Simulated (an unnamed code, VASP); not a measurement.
# MgCO3 (Magnesite) in two plane-wave programs

One calculation is typed for both programs; each brings its own data sets. How far apart do they land? The cell is taken from a series of runs on this material, whose earlier steps may have relaxed, scaled, displaced or heated it; both programs get it as it stands.

Program: unnamed-code development build. Level of theory: plane waves, with VASP 6.6.1 beside it; PBEsol. Results are calculated unless marked as measured.

### Step 1. Starting point

Symmetry: R-3c, No. 167, trigonal system. Conventional cell: a = 4.633 Å, b = 4.633 Å, c = 15.016 Å, α = 90.00°, β = 90.00°, γ = 120.00°. Mg has 6 O at 2.10 Å nearest. Nearest to O lie 1 C at 1.29 Å and 2 Mg at 2.10 Å. Nearest to C lie 3 O at 1.29 Å. Farther neighbours and most contacts between anions are not listed.

### Step 2. The unnamed code: relaxation of cell and atoms, PBEsol

The unnamed code runs on its PAW soft_1 files.

The relaxed volume is the usual yardstick between codes: in a stiff, nearly cubic crystal its relative difference is about their pressure difference at one cell divided by the bulk modulus.

The input, input.yaml:

```yaml
crystal:
  lattice:
    - [2.3165, 1.3374318986, 5.0053333333]
    - [-2.3165, 1.3374318986, 5.0053333333]
    - [0.0, -2.6748637972, 5.0053333333]
  atoms:
    - { symbol: Mg, position: [0.0, 0.0, 0.0] }
    - { symbol: Mg, position: [0.5, 0.5, 0.5] }
    - { symbol: O, position: [0.5276, 0.25, 0.9724] }
    - { symbol: O, position: [0.25, 0.9724, 0.5276] }
    - { symbol: O, position: [0.9724, 0.5276, 0.25] }
    - { symbol: O, position: [0.4724, 0.75, 0.0276] }
    - { symbol: O, position: [0.75, 0.0276, 0.4724] }
    - { symbol: O, position: [0.0276, 0.4724, 0.75] }
    - { symbol: C, position: [0.25, 0.25, 0.25] }
    - { symbol: C, position: [0.75, 0.75, 0.75] }
kpoints:
  mp_grid: { grid: [5, 5, 5] }
scf:
  occupations: { method: fixed }
hamiltonian:
  xc: pbesol
  pseudopotentials: { kind: paw, paw: { folder: soft_1 }, xc_functional: pbe }
relax:
  f_tol: 0.01
  max_steps: 90
  cell: {}
output:
  forces: true
```

On the command line:

```bash
$ dft run input.yaml --threads 4 --pin off --max-ram 8192MiB --backend cpu --events-out ev --progress --plain --runs-dir out
```

Numbers of over 12 decimals in the logs are rounded to 6 here.

What it wrote:

```text
Engine: dft (development build), aarch64-unknown-linux-gnu
Pseudopotentials: kind: paw
Pseudopotential: Mg, paw, valence charge 10, recommended cutoff 420 eV (normal), soft_1/Mg.paw
Pseudopotential: O, paw, valence charge 6, recommended cutoff 420 eV (normal), soft_1/O.paw
Pseudopotential: C, paw, valence charge 4, recommended cutoff 420 eV (normal), soft_1/C.paw
Functional definition: PBEsol
  exchange = pbesol_x
  correlation = pbesol_c
davidson cushion auto → on  (no smearing: the cushion is to keep the highest requested band from converging to the state above it; pin scf.eigensolver.cushion to override)
Crystal: 10 atoms, lattice volume = 93.044 Å³
Basis set: ecut = 420 eV, 1865 PW (Γ), exchange–correlation on 80×80×80 points (8 copies of the dense FFT grid, shifted against one another)
Bands: 42, of which v1, the nominal top of the filled ones, is band 32 counted from 1 (31 counted from 0)
Symmetry: 12 space group operations
Space group: R-3c (ITA 167), of the structure as read, at distance tolerance 4.5e-5 Å
k-points: 19 of 125
Non-local potential: Mg, projectors of the file, l = 0: 3, l = 1: 2, l = 2: 1
Non-local potential: O, projectors of the file, l = 0: 2, l = 1: 2, l = 2: 1
Non-local potential: C, projectors of the file, l = 0: 2, l = 1: 2, l = 2: 1
PAW form: soft (Blöchl's): semilocal exchange-correlation on the pseudo side does not see the compensation charge
PAW frozen core: Mg, regenerated for the run's functional, and the local potential with it (the file was generated under x = pbe(κ = 0.804, μ = 0.219515), c = pbe(β = 0.066725))
PAW frozen core: O, regenerated for the run's functional, and the local potential with it (the file was generated under x = pbe(κ = 0.804, μ = 0.219515), c = pbe(β = 0.066725))
PAW frozen core: C, regenerated for the run's functional, and the local potential with it (the file was generated under x = pbe(κ = 0.804, μ = 0.219515), c = pbe(β = 0.066725))
PAW one-centre angular grid: Mg, 110 points (default); XC on 64 Gauss nodes
PAW one-centre angular grid: O, 110 points (default); XC on 64 Gauss nodes
PAW one-centre angular grid: C, 110 points (default); XC on 64 Gauss nodes
Initial density: superposition of atomic densities (chi_scale 0.1, normalization cell, long waves kept (reshape's long-wave potential 0.01 eV rms))
Initial wavefunctions: pseudopotential atomic-orbital guess
Functional: x = pbesol(κ = 0.804, μ = 0.123457), c = pbesol(β = 0.046)
SCF iter   1: F=—  HF=-7690.609963 eV  |F-HF|=—  |Δ(HF+E_count)|=         —  Δρ=1.07e-1  dr2=8.43e0  ethr=1.00e0 (applied; sched 1.00e-1)  ⟨swp⟩=1.3  Hψ=2575  notcnv=0
PPCG with updated residuals, in single precision, makes this SCF's iterations, and the Davidson solver those that may end it; pin scf.eigensolver.kind: davidson to have it make every one
preconditioner: auto → Resta (q_TF=auto, 2.563 Å⁻¹)  ε∞=3.2  [insulator: Δε(μ)=6.118 eV  Ē_g=17.890 eV  n_scr=22 (ndim 8)  ℏωp=26.7 eV  f_vac=0.000  ε∞_Penn≈3.2]
SCF iter   2: F=—  HF=-7688.731138 eV  |F-HF|=—  |Δ(HF+E_count)|=    1.88e0  Δρ=4.95e-2  dr2=1.44e0  ethr=1.32e-2  ⟨swp⟩=1.9  Hψ=2203  notcnv=0
SCF iter   3: F=—  HF=-7688.464337 eV  |F-HF|=—  |Δ(HF+E_count)|=   2.67e-1  Δρ=1.80e-2  dr2=3.11e-1  ethr=2.25e-3  ⟨swp⟩=2.0  Hψ=1859  notcnv=0
automatic band count: iteration 3 solves 37 bands in place of 42: the levels show a gap, and the empty bands left out lie too high to hold charge; the band table lists the bands solved (type scf.n_bands for more)
SCF iter   4: F=—  HF=-7688.396712 eV  |F-HF|=—  |Δ(HF+E_count)|=   6.76e-2  Δρ=3.53e-3  dr2=1.00e-2  ethr=4.87e-4  ⟨swp⟩=2.1  Hψ=2074  notcnv=0
SCF iter   5: F=—  HF=-7688.398782 eV  |F-HF|=—  |Δ(HF+E_count)|=   2.07e-3  Δρ=1.21e-3  dr2=8.11e-4  ethr=1.57e-5  ⟨swp⟩=2.0  Hψ=2101  notcnv=0
SCF iter   6: F=—  HF=-7688.399461 eV  |F-HF|=—  |Δ(HF+E_count)|=   6.79e-4  Δρ=1.31e-4  dr2=1.08e-5  ethr=1.27e-6  ⟨swp⟩=2.1  Hψ=1977  notcnv=0
SCF iter   7: F=—  HF=-7688.399487 eV  |F-HF|=—  |Δ(HF+E_count)|=   2.53e-5  Δρ=4.26e-5  dr2=1.27e-6  ethr=1.69e-8  ⟨swp⟩=2.0  Hψ=2317  notcnv=0
iter 8 solved again at ethr=5.85e-11 eV; its pass at ethr=1.98e-9 eV (dr2=3.74e-8 eV) is discarded
SCF iter   8: F=-7688.399487 eV  HF=-7688.399487 eV  |F-HF|=3.42e-8  |Δ(HF+E_count)|=   5.07e-7  Δρ=7.31e-6  dr2=3.72e-8  ethr=5.85e-11  ⟨swp⟩=4.0  Hψ=3797  notcnv=0  defer=19
SCF 1 converged in 8 iterations: F = -7688.399487 eV  dr2 = 3.72e-8
  Residual-converged pass: ⟨swp⟩=3.3  Hψ=1912  notcnv=0  max |occ|·‖R‖ = 6.5e-6 eV (tolerance 6.7e-6 eV)  dr2=3.73e-8  dr2_onsite=1.96e-9  max |Δocc| = 0.0e0
  greatest PAW one-centre occupation: 1.000 electrons in one spin orbital (limit 2), on the Mg atom at site 1 (counted from 0), in its partial waves of l = 0
[...]
Crystal: 10 atoms, lattice volume = 93.121 Å³
iter 1 solved again at ethr=4.60e-8 eV; its pass at ethr=1.00e-1 eV (dr2=2.95e-5 eV) is discarded
SCF iter   1: F=—  HF=-7688.402353 eV  |F-HF|=—  |Δ(HF+E_count)|=         —  Δρ=2.41e-4  dr2=3.45e-5  ethr=4.60e-8  ⟨swp⟩=3.2  Hψ=4907  notcnv=0
automatic band count: iteration 1 solves 37 bands in place of 42: the levels show a gap, and the empty bands left out lie too high to hold charge; the band table lists the bands solved (type scf.n_bands for more)
PPCG with updated residuals, in single precision, makes this SCF's iterations, and the Davidson solver those that may end it; pin scf.eigensolver.kind: davidson to have it make every one
preconditioner: auto → Resta (q_TF=auto, 2.563 Å⁻¹)  ε∞=3.9  [insulator: Δε(μ)=5.069 eV  Ē_g=15.757 eV  n_scr=22 (ndim 8)  ℏωp=26.7 eV  f_vac=0.003  ε∞_Penn≈3.9]
SCF iter   2: F=—  HF=-7688.402354 eV  |F-HF|=—  |Δ(HF+E_count)|=   1.67e-6  Δρ=9.09e-5  dr2=5.53e-6  ethr=4.60e-8  ⟨swp⟩=1.7  Hψ=1842  notcnv=0
SCF iter   3: F=—  HF=-7688.402353 eV  |F-HF|=—  |Δ(HF+E_count)|=   7.90e-7  Δρ=3.21e-5  dr2=9.93e-7  ethr=8.64e-9  ⟨swp⟩=2.0  Hψ=2050  notcnv=0
SCF iter   4: F=—  HF=-7688.402353 eV  |F-HF|=—  |Δ(HF+E_count)|=   4.06e-8  Δρ=1.12e-5  dr2=1.40e-7  ethr=1.55e-9  ⟨swp⟩=2.0  Hψ=2006  notcnv=0
iter 5 solved again at ethr=1.56e-11 eV; its pass at ethr=2.19e-10 eV (dr2=2.78e-9 eV) is discarded
SCF iter   5: F=-7688.402353 eV  HF=-7688.402353 eV  |F-HF|=2.17e-9  |Δ(HF+E_count)|=   2.77e-8  Δρ=2.15e-6  dr2=2.68e-9  ethr=1.56e-11  ⟨swp⟩=3.3  Hψ=3568  notcnv=0  defer=18
SCF 3 converged in 5 iterations: F = -7688.402353 eV  dr2 = 2.68e-9
  Residual-converged pass: ⟨swp⟩=2.9  Hψ=1462  notcnv=0  max |occ|·‖R‖ = 6.6e-6 eV (tolerance 6.7e-6 eV)  dr2=2.67e-9  dr2_onsite=1.39e-10  max |Δocc| = 0.0e0
relax step   3: F+E_penalty+E_count = -7688.40235345 eV  Δ(F+E_penalty+E_count) = +2.118e-4 eV  max|allowed force component| = 4.301e-3 eV/Å  Δτ_max = 0.0004 Å  P = +0.069 GPa  Ω = 93.121 Å³  energy of the carried Pulay correction = -2.684e-4 eV  (5 SCF iters, dr2 threshold 1.00e-7 eV, accepted)
[...]
relax step   4: F+E_penalty+E_count = -7688.40221347 eV  Δ(F+E_penalty+E_count) = +1.400e-4 eV  max|allowed force component| = 6.921e-4 eV/Å  Δτ_max = 0.0000 Å  P = +0.002 GPa  Ω = 93.163 Å³  energy of the carried Pulay correction = -4.170e-4 eV  (4 SCF iters, dr2 threshold 1.44e-8 eV, accepted)
[...]
relax step   5: F+E_penalty+E_count = -7688.40235934 eV  Δ(F+E_penalty+E_count) = -1.459e-4 eV  max|allowed force component| = 8.826e-4 eV/Å  Δτ_max = 0.0000 Å  P = +0.006 GPa  Ω = 93.163 Å³  stress off target by 1.40e-2 GPa  SCF on the basis re-selected at this cell (its energy is not comparable with the rows above)  (5 SCF iters)
basis re-selected at this cell: Δ(F+E_penalty+E_count) = -1.459e-4 eV, ΔP = +0.004 GPa vs the last step (what re-selecting the basis moved, of the pressure what is left beyond the Pulay correction that the steps carried, after the strain that the cell walked since its last selection, with what the two solves' SCF thresholds leave and, on support functions, any second-order correction that the steps lacked; it is no m [...]
SCF converged after 5 iterations
Free energy (F): -7688.402359 eV
Harris-Foulkes:  -7688.402359 eV  (|F-HF|=1.82e-11)
Internal energy: -7688.402359 eV  (E = F + TS)
E sigma→0 (E₀):  -7688.402359 eV
Fermi energy:    5.308416 eV
--- Per-component energies (eV) ---
  E_band       = -786.874347
  E_kinetic    = 1336.056390
  E_local      = -5469.826947  (includes V_loc(G=0)·N_el)
  E_nonlocal   = 755.461974
  E_hartree    = 1841.356716
  E_xc         = -569.316549
  E_vxc        = -726.814104  (∫ρ·V_xc dr)
  E_paw        = -1716.980212  (= ΣΔE_a)
  E_vpaw       = -364.470066  (= ΣTr[D̂ρ^β])
  E_aug_tail   = 0.004815  (compensation charges beyond the density's cutoff)
  E_ewald      = -3865.530198
  E_core_change = 0.371653  (= ΣΔE_core)
  E_smearing   = -0.000000  (= −TS)
  E_closure    = -0.000000  (closes the sum)
  Σ components = -7688.402359   (vs F -7688.402359, Δ=0.00e0)
--- Forces (eV/Å), atoms counted from 1 ---
  atom   1  Mg     0.00000000     0.00000000     0.00000000
  atom   2  Mg    -0.00000000     0.00000000    -0.00000000
  atom   3  O     -0.00044130    -0.00076435    -0.00000000
  atom   4  O     -0.00044130     0.00076435    -0.00000000
  atom   5  O      0.00088259    -0.00000000     0.00000000
  atom   6  O      0.00044130     0.00076435     0.00000000
  atom   7  O      0.00044130    -0.00076435     0.00000000
  atom   8  O     -0.00088259     0.00000000    -0.00000000
  atom   9  C      0.00000000     0.00000000     0.00000000
  atom  10  C      0.00000000    -0.00000000    -0.00000000
  max |Σ_I F_I| component (acoustic sum rule): 7.08e-18 eV/Å
--- Stress (GPa, compression-positive) ---
        0.001733      -0.000000      -0.000000
       -0.000000       0.001733       0.000000
       -0.000000       0.000000       0.013969
  P = ⅓ Tr σ = 0.0058 GPa (0.058 kbar)
fft plans: ranked — 0 lengths (probe disabled); 4 noted on the structural route
--- Relaxed structure (4 steps of the walk, 4 accepted, 1 SCFs on fresh bases) ---
  F+E_penalty+E_count = -7688.40235934 eV   max|allowed force component| = 8.826e-4 eV/Å   (the final SCF, on the basis selected at the relaxed cell)
  cell:  # Å, volume = 93.1632 Å³
    - [2.324477, 1.342037, 4.977407]
    - [-2.324477, 1.342037, 4.977407]
    - [0, -2.684075, 4.977407]
  atoms:
    - { symbol: Mg, position: [0, 0, 0] }
    - { symbol: Mg, position: [0.5, 0.5, 0.500000] }
    - { symbol: O, position: [0.527148, 0.250000, 0.972852] }
    - { symbol: O, position: [0.250000, 0.972852, 0.527148] }
    - { symbol: O, position: [0.972852, 0.527148, 0.250000] }
    - { symbol: O, position: [0.472852, 0.75, 0.027148] }
    - { symbol: O, position: [0.750000, 0.027148, 0.472852] }
    - { symbol: O, position: [0.027148, 0.472852, 0.750000] }
    - { symbol: C, position: [0.25, 0.25, 0.250000] }
    - { symbol: C, position: [0.75, 0.75, 0.75] }
```

It took 5 s on 4 threads of Arm Neoverse V2, shared host; peak memory 0.41 GiB.

Reading the cycles: dr2 is the Hartree energy of the density residual (eV), the measure of convergence; HF is the Harris–Foulkes estimate of the energy, which meets the free energy F at convergence.

[end of part 1 of 2]

[Lines on the potential files, build, host, timing and source positions are cut from VASP's logs without a mark.]

[Logs are printed without paths, hosts, clocks, repeated set-up lines and the standing remarks that a program may print on its own settings, such as how far it seeks lower states.]

[Hosts, paths, dates, database ids (printed as entryN), source tags and the programs' standing remarks are cut or masked in the printed files.]

[VASP runs that did not converge can be left out without a line of their own.]
